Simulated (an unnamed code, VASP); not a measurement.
# As2S3 (Orpiment): VASP beside the unnamed code, part 2 of 2

One calculation is typed for both programs; each brings its own data sets. How far apart do they land? Of the first pair: The cell is taken from a series of runs on this material, whose earlier steps may have relaxed, scaled, displaced or heated it; both programs get it as it stands.

VASP 6.6.1 and the unnamed code.

So far: Set-up; the unnamed code: relaxation of cell and atoms, LDA; VASP: relaxation of cell and atoms, LDA; Differences.

## 5. The unnamed code: relaxation, LDA

Level of this step: the unnamed code beside VASP: Kohn-Sham DFT, plane waves, LDA (unnamed code).

This run makes the geometry at which the two programs are then compared.

The structure compared here is the end of the unnamed-code relaxation.

input.yaml reads:

```yaml
crystal:
  lattice:
    - [3.9071808145, 0.0, -0.004399515]
    - [0.0, 9.1405625673, 0.0]
    - [-3.7941349884, 0.0, 11.4091879129]
  atoms:
    - { symbol: As, position: [0.3822392527, 0.189117598, 0.2608003606] }
    - { symbol: As, position: [0.6177607473, 0.689117598, 0.2391996394] }
    - { symbol: As, position: [0.6177607473, 0.810882402, 0.7391996394] }
    - { symbol: As, position: [0.3822392527, 0.310882402, 0.7608003606] }
    - { symbol: As, position: [0.1100027896, 0.3250682875, 0.4873161731] }
    - { symbol: As, position: [0.8899972104, 0.8250682875, 0.0126838269] }
    - { symbol: As, position: [0.8899972104, 0.6749317125, 0.5126838269] }
    - { symbol: As, position: [0.1100027896, 0.1749317125, 0.9873161731] }
    - { symbol: S, position: [0.8983675622, 0.1137191093, 0.3983373241] }
    - { symbol: S, position: [0.1016324378, 0.6137191093, 0.1016626759] }
    - { symbol: S, position: [0.1016324378, 0.8862808907, 0.6016626759] }
    - { symbol: S, position: [0.8983675622, 0.3862808907, 0.8983373241] }
    - { symbol: S, position: [0.3435176848, 0.4081843852, 0.3451263188] }
    - { symbol: S, position: [0.6564823152, 0.9081843852, 0.1548736812] }
    - { symbol: S, position: [0.6564823152, 0.5918156148, 0.6548736812] }
    - { symbol: S, position: [0.3435176848, 0.0918156148, 0.8451263188] }
    - { symbol: S, position: [0.5805547092, 0.2978265878, 0.1193368032] }
    - { symbol: S, position: [0.4194452908, 0.7978265878, 0.3806631968] }
    - { symbol: S, position: [0.4194452908, 0.7021734122, 0.8806631968] }
    - { symbol: S, position: [0.5805547092, 0.2021734122, 0.6193368032] }
kpoints:
  mp_grid: { grid: [8, 4, 2] }
hamiltonian:
  xc: lda
scf:
  occupations: { method: fixed }
output:
  forces: true
  stress: true
  eigenvalues: true
relax:
  adjacent_minimum: "off"
  f_tol: 0.001
  max_steps: 60
  cell: { stress_tol: 0.01, fix: [volume] }
```

The run is started by

```bash
$ dft run input.yaml --threads 16 --pin off --max-ram 61440MiB --backend cuda --events-out ev --progress --plain --runs-dir out --max-vram 78GiB
```

Numbers of over 12 decimals in the logs are rounded to 6 here.

The program printed:

```text
[...]
GPU FFT provider: cuFFT
GPU libraries: cuBLAS 13.8.1, cuFFT 12.4.0, cuSOLVER 12.3.2
[...]
Crystal: 20 atoms, lattice volume = 407.313 Å³
Basis set: ecut = 420 eV, 7989 PW (Γ)
[...]
k-points: 30 of 64
[...]
- { symbol: S, position: [0.657452, 0.909430, 0.154910] }
    - { symbol: S, position: [0.657452, 0.590570, 0.654910] }
    - { symbol: S, position: [0.342548, 0.090570, 0.845090] }
    - { symbol: S, position: [0.581274, 0.298558, 0.119365] }
    - { symbol: S, position: [0.418726, 0.798558, 0.380635] }
    - { symbol: S, position: [0.418726, 0.701442, 0.880635] }
    - { symbol: S, position: [0.581274, 0.201442, 0.619365] }
```

Wall time 14 s (1 × NVIDIA GB200 (shared by up to 2 runs) with 16 threads of Arm Neoverse V2, shared host); peak memory 1.2 GiB.

## 6. VASP: single point, LDA

The same cell, functional (in two slightly different forms) and mesh now go to VASP, with its own data sets.

INCAR reads:

```
SYSTEM = As2S3
PREC = Accurate
ENCUT = 500
EDIFF = 1E-06
NELM = 120
ISMEAR = 0
SIGMA = 0.01
LREAL = .FALSE.
ALGO = Normal
GGA = CA
NBANDS = 76
LORBIT = 11
LWAVE = .FALSE.
LCHARG = .FALSE.
ISIF = 2
LASPH = .TRUE.
GGA_COMPAT = .FALSE.
EFERMI = MIDGAP
KPAR = 4
```

POSCAR reads:

```
As2S3
1.0
    3.8955368693      0.0000000000     -0.0044157765
    0.0000000000      9.1257513977      0.0000000000
   -3.7828161118      0.0000000000     11.4618591266
As S
8 12
Direct
    0.3784490643      0.1886029672      0.2605358860
    0.6215509357      0.6886029672      0.2394641140
    0.6215509357      0.8113970328      0.7394641140
    0.3784490643      0.3113970328      0.7605358860
    0.1070133076      0.3254324258      0.4876047117
    0.8929866924      0.8254324258      0.0123952883
    0.8929866924      0.6745675742      0.5123952883
    0.1070133076      0.1745675742      0.9876047117
    0.8975192322      0.1126005475      0.3982535659
    0.1024807678      0.6126005475      0.1017464341
    0.1024807678      0.8873994525      0.6017464341
    0.8975192322      0.3873994525      0.8982535659
    0.3425481069      0.4094300904      0.3450900120
    0.6574518931      0.9094300904      0.1549099880
    0.6574518931      0.5905699096      0.6549099880
    0.3425481069      0.0905699096      0.8450900120
    0.5812740364      0.2985583845      0.1193651648
    0.4187259636      0.7985583845      0.3806348352
    0.4187259636      0.7014416155      0.8806348352
    0.5812740364      0.2014416155      0.6193651648
```

KPOINTS reads:

```
Automatic mesh
0
Gamma
8 4 2
0 0 0
```

The projector-augmented-wave data sets are As and S (LDA family, release 64).

The run is started by

```bash
$ mpirun -np 4 vasp_std
```

The program printed:

```text
[banner, memory and clock lines left out]
running    4 mpi-ranks, on    1 nodes
[...]
[... a notice as in an earlier step ...]

 LDA part: xc-table for (Slater(with rela. corr.)+CA(PZ))
 , standard interpolation
 POSCAR, INCAR and KPOINTS ok, starting setup
[...]
entering main loop
       N       E                     dE             d eps       ncg     rms          rms(c)
DAV:   1     0.552332148219E+03    0.55233E+03   -0.46296E+04  4560   0.124E+03
DAV:   2    -0.487876725501E+02   -0.60112E+03   -0.56978E+03  5636   0.214E+02
DAV:   3    -0.102504841293E+03   -0.53717E+02   -0.52549E+02  5488   0.653E+01
DAV:   4    -0.104078530727E+03   -0.15737E+01   -0.15567E+01  5968   0.117E+01
[...]
DAV:  13    -0.101732686496E+03    0.16941E-06   -0.11050E-05  5488   0.106E-02    0.191E-02
DAV:  14    -0.101732685057E+03    0.14388E-05   -0.42865E-06  5112   0.668E-03    0.713E-03
DAV:  15    -0.101732685113E+03   -0.56179E-07   -0.78938E-07  3280   0.243E-03
   1 F= -.10173269E+03 E0= -.10173269E+03  d E =0.000000E+00
```

From OUTCAR (step 6):

```text
  Total        1.2807414      1.3280639      1.3243005      0.0000000      0.0000000      0.0136079
  in kB        5.0378300      5.2239745      5.2091711      0.0000000      0.0000000      0.0535272
  external PRESSURE =       5.1569919 kB  Pullay stress =       0.0000000 kB

 POSITION                                       TOTAL-FORCE (eV/Angst)
 -----------------------------------------------------------------------------------
      0.48870      1.72114      2.98455        -0.021183     -0.021546     -0.022353
      1.51543      6.28402      2.74196         0.021183     -0.021546      0.022353
     -0.37598      7.40461      8.47289         0.021183      0.021546      0.022353
     -1.40271      2.84173      8.71548        -0.021183      0.021546     -0.022353
     -1.42764      2.96982      5.58838        -0.018467      0.033839      0.022533
      3.43177      7.53269      0.13813         0.018467      0.033839     -0.022533
      1.54037      6.15594      5.86906         0.018467     -0.033839     -0.022533
     -3.31905      1.59306     11.31931        -0.018467     -0.033839      0.022533
      1.98980      1.02756      4.56076         0.008815     -0.028888      0.002304
      0.01433      5.59044      1.16575        -0.008815     -0.028888     -0.002304
     -1.87708      8.09819      6.89668        -0.008815      0.028888     -0.002304
      0.09839      3.53531     10.29169         0.008815      0.028888      0.002304
      0.02900      3.73636      3.95386         0.006582      0.023111     -0.003412
      1.97513      8.29923      1.77265        -0.006582      0.023111      0.003412
[...]
-----------------------------------------------------------------------------------
    total drift:                               -0.000000      0.000000      0.000000

  FREE ENERGIE OF THE ION-ELECTRON SYSTEM (eV)
  ---------------------------------------------------
  free  energy   TOTEN  =      -101.7326851132 eV

  energy  without entropy=     -101.7326851132  energy(sigma->0) =     -101.73268511

[... 1 part as in an earlier step ...]

[... 2 further parts left out ...]
[key lines of the parts left out:]
E-fermi :   5.1598
```

The run ends at a pressure of 0.52 GPa, with forces up to 0.045 eV/Å.

## 7. Comparison

What differs besides the data sets and the points named for the pairs above, as far as they apply: fixed occupations in the unnamed code, narrow Gaussian smearing in VASP; the data sets hold 192 valence electrons in the unnamed code (on its default PAW (the set named soft_2) files) and 112 in VASP. Total energies have different zeros and are not compared.

The two programs side by side:

```csv
quantity,unnamed code,VASP,difference
pressure (GPa),0.37,0.52,-0.15
gap on the k mesh (eV),1.261,1.272,-0.011
```

A gap on the mesh is an upper bound, since the band edges may lie between its points.

## 8. Outcome

```yaml
difference_in_edge_a_after_relaxation_in_the_typed_setting_relaxation_of_cell_and_atoms_lda: 0.16 %
difference_in_gap_on_the_k_mesh_single_point_lda: -0.011 eV
```

**Reading.** The difference in gap on the k mesh is -0.011 eV (single point, LDA), within the 0.08 eV picked in this series as the mark of a large difference. The data sets hold unlike numbers of valence electrons (192 in the unnamed code and 112 in VASP), so part of the differences may come from the potentials. Such differences can come from data sets, numerical settings and the points named under the comparisons, not from the functional's error against experiment.

[Lines on the potential files, build, host, timing and source positions are cut from VASP's logs without a mark.]

[Logs are printed without paths, hosts, clocks, repeated set-up lines and the standing remarks that a program may print on its own settings, such as how far it seeks lower states.]

[Hosts, paths, dates, database ids (printed as entryN), source tags and the programs' standing remarks are cut or masked in the printed files.]

[VASP runs that did not converge can be left out without a line of their own.]
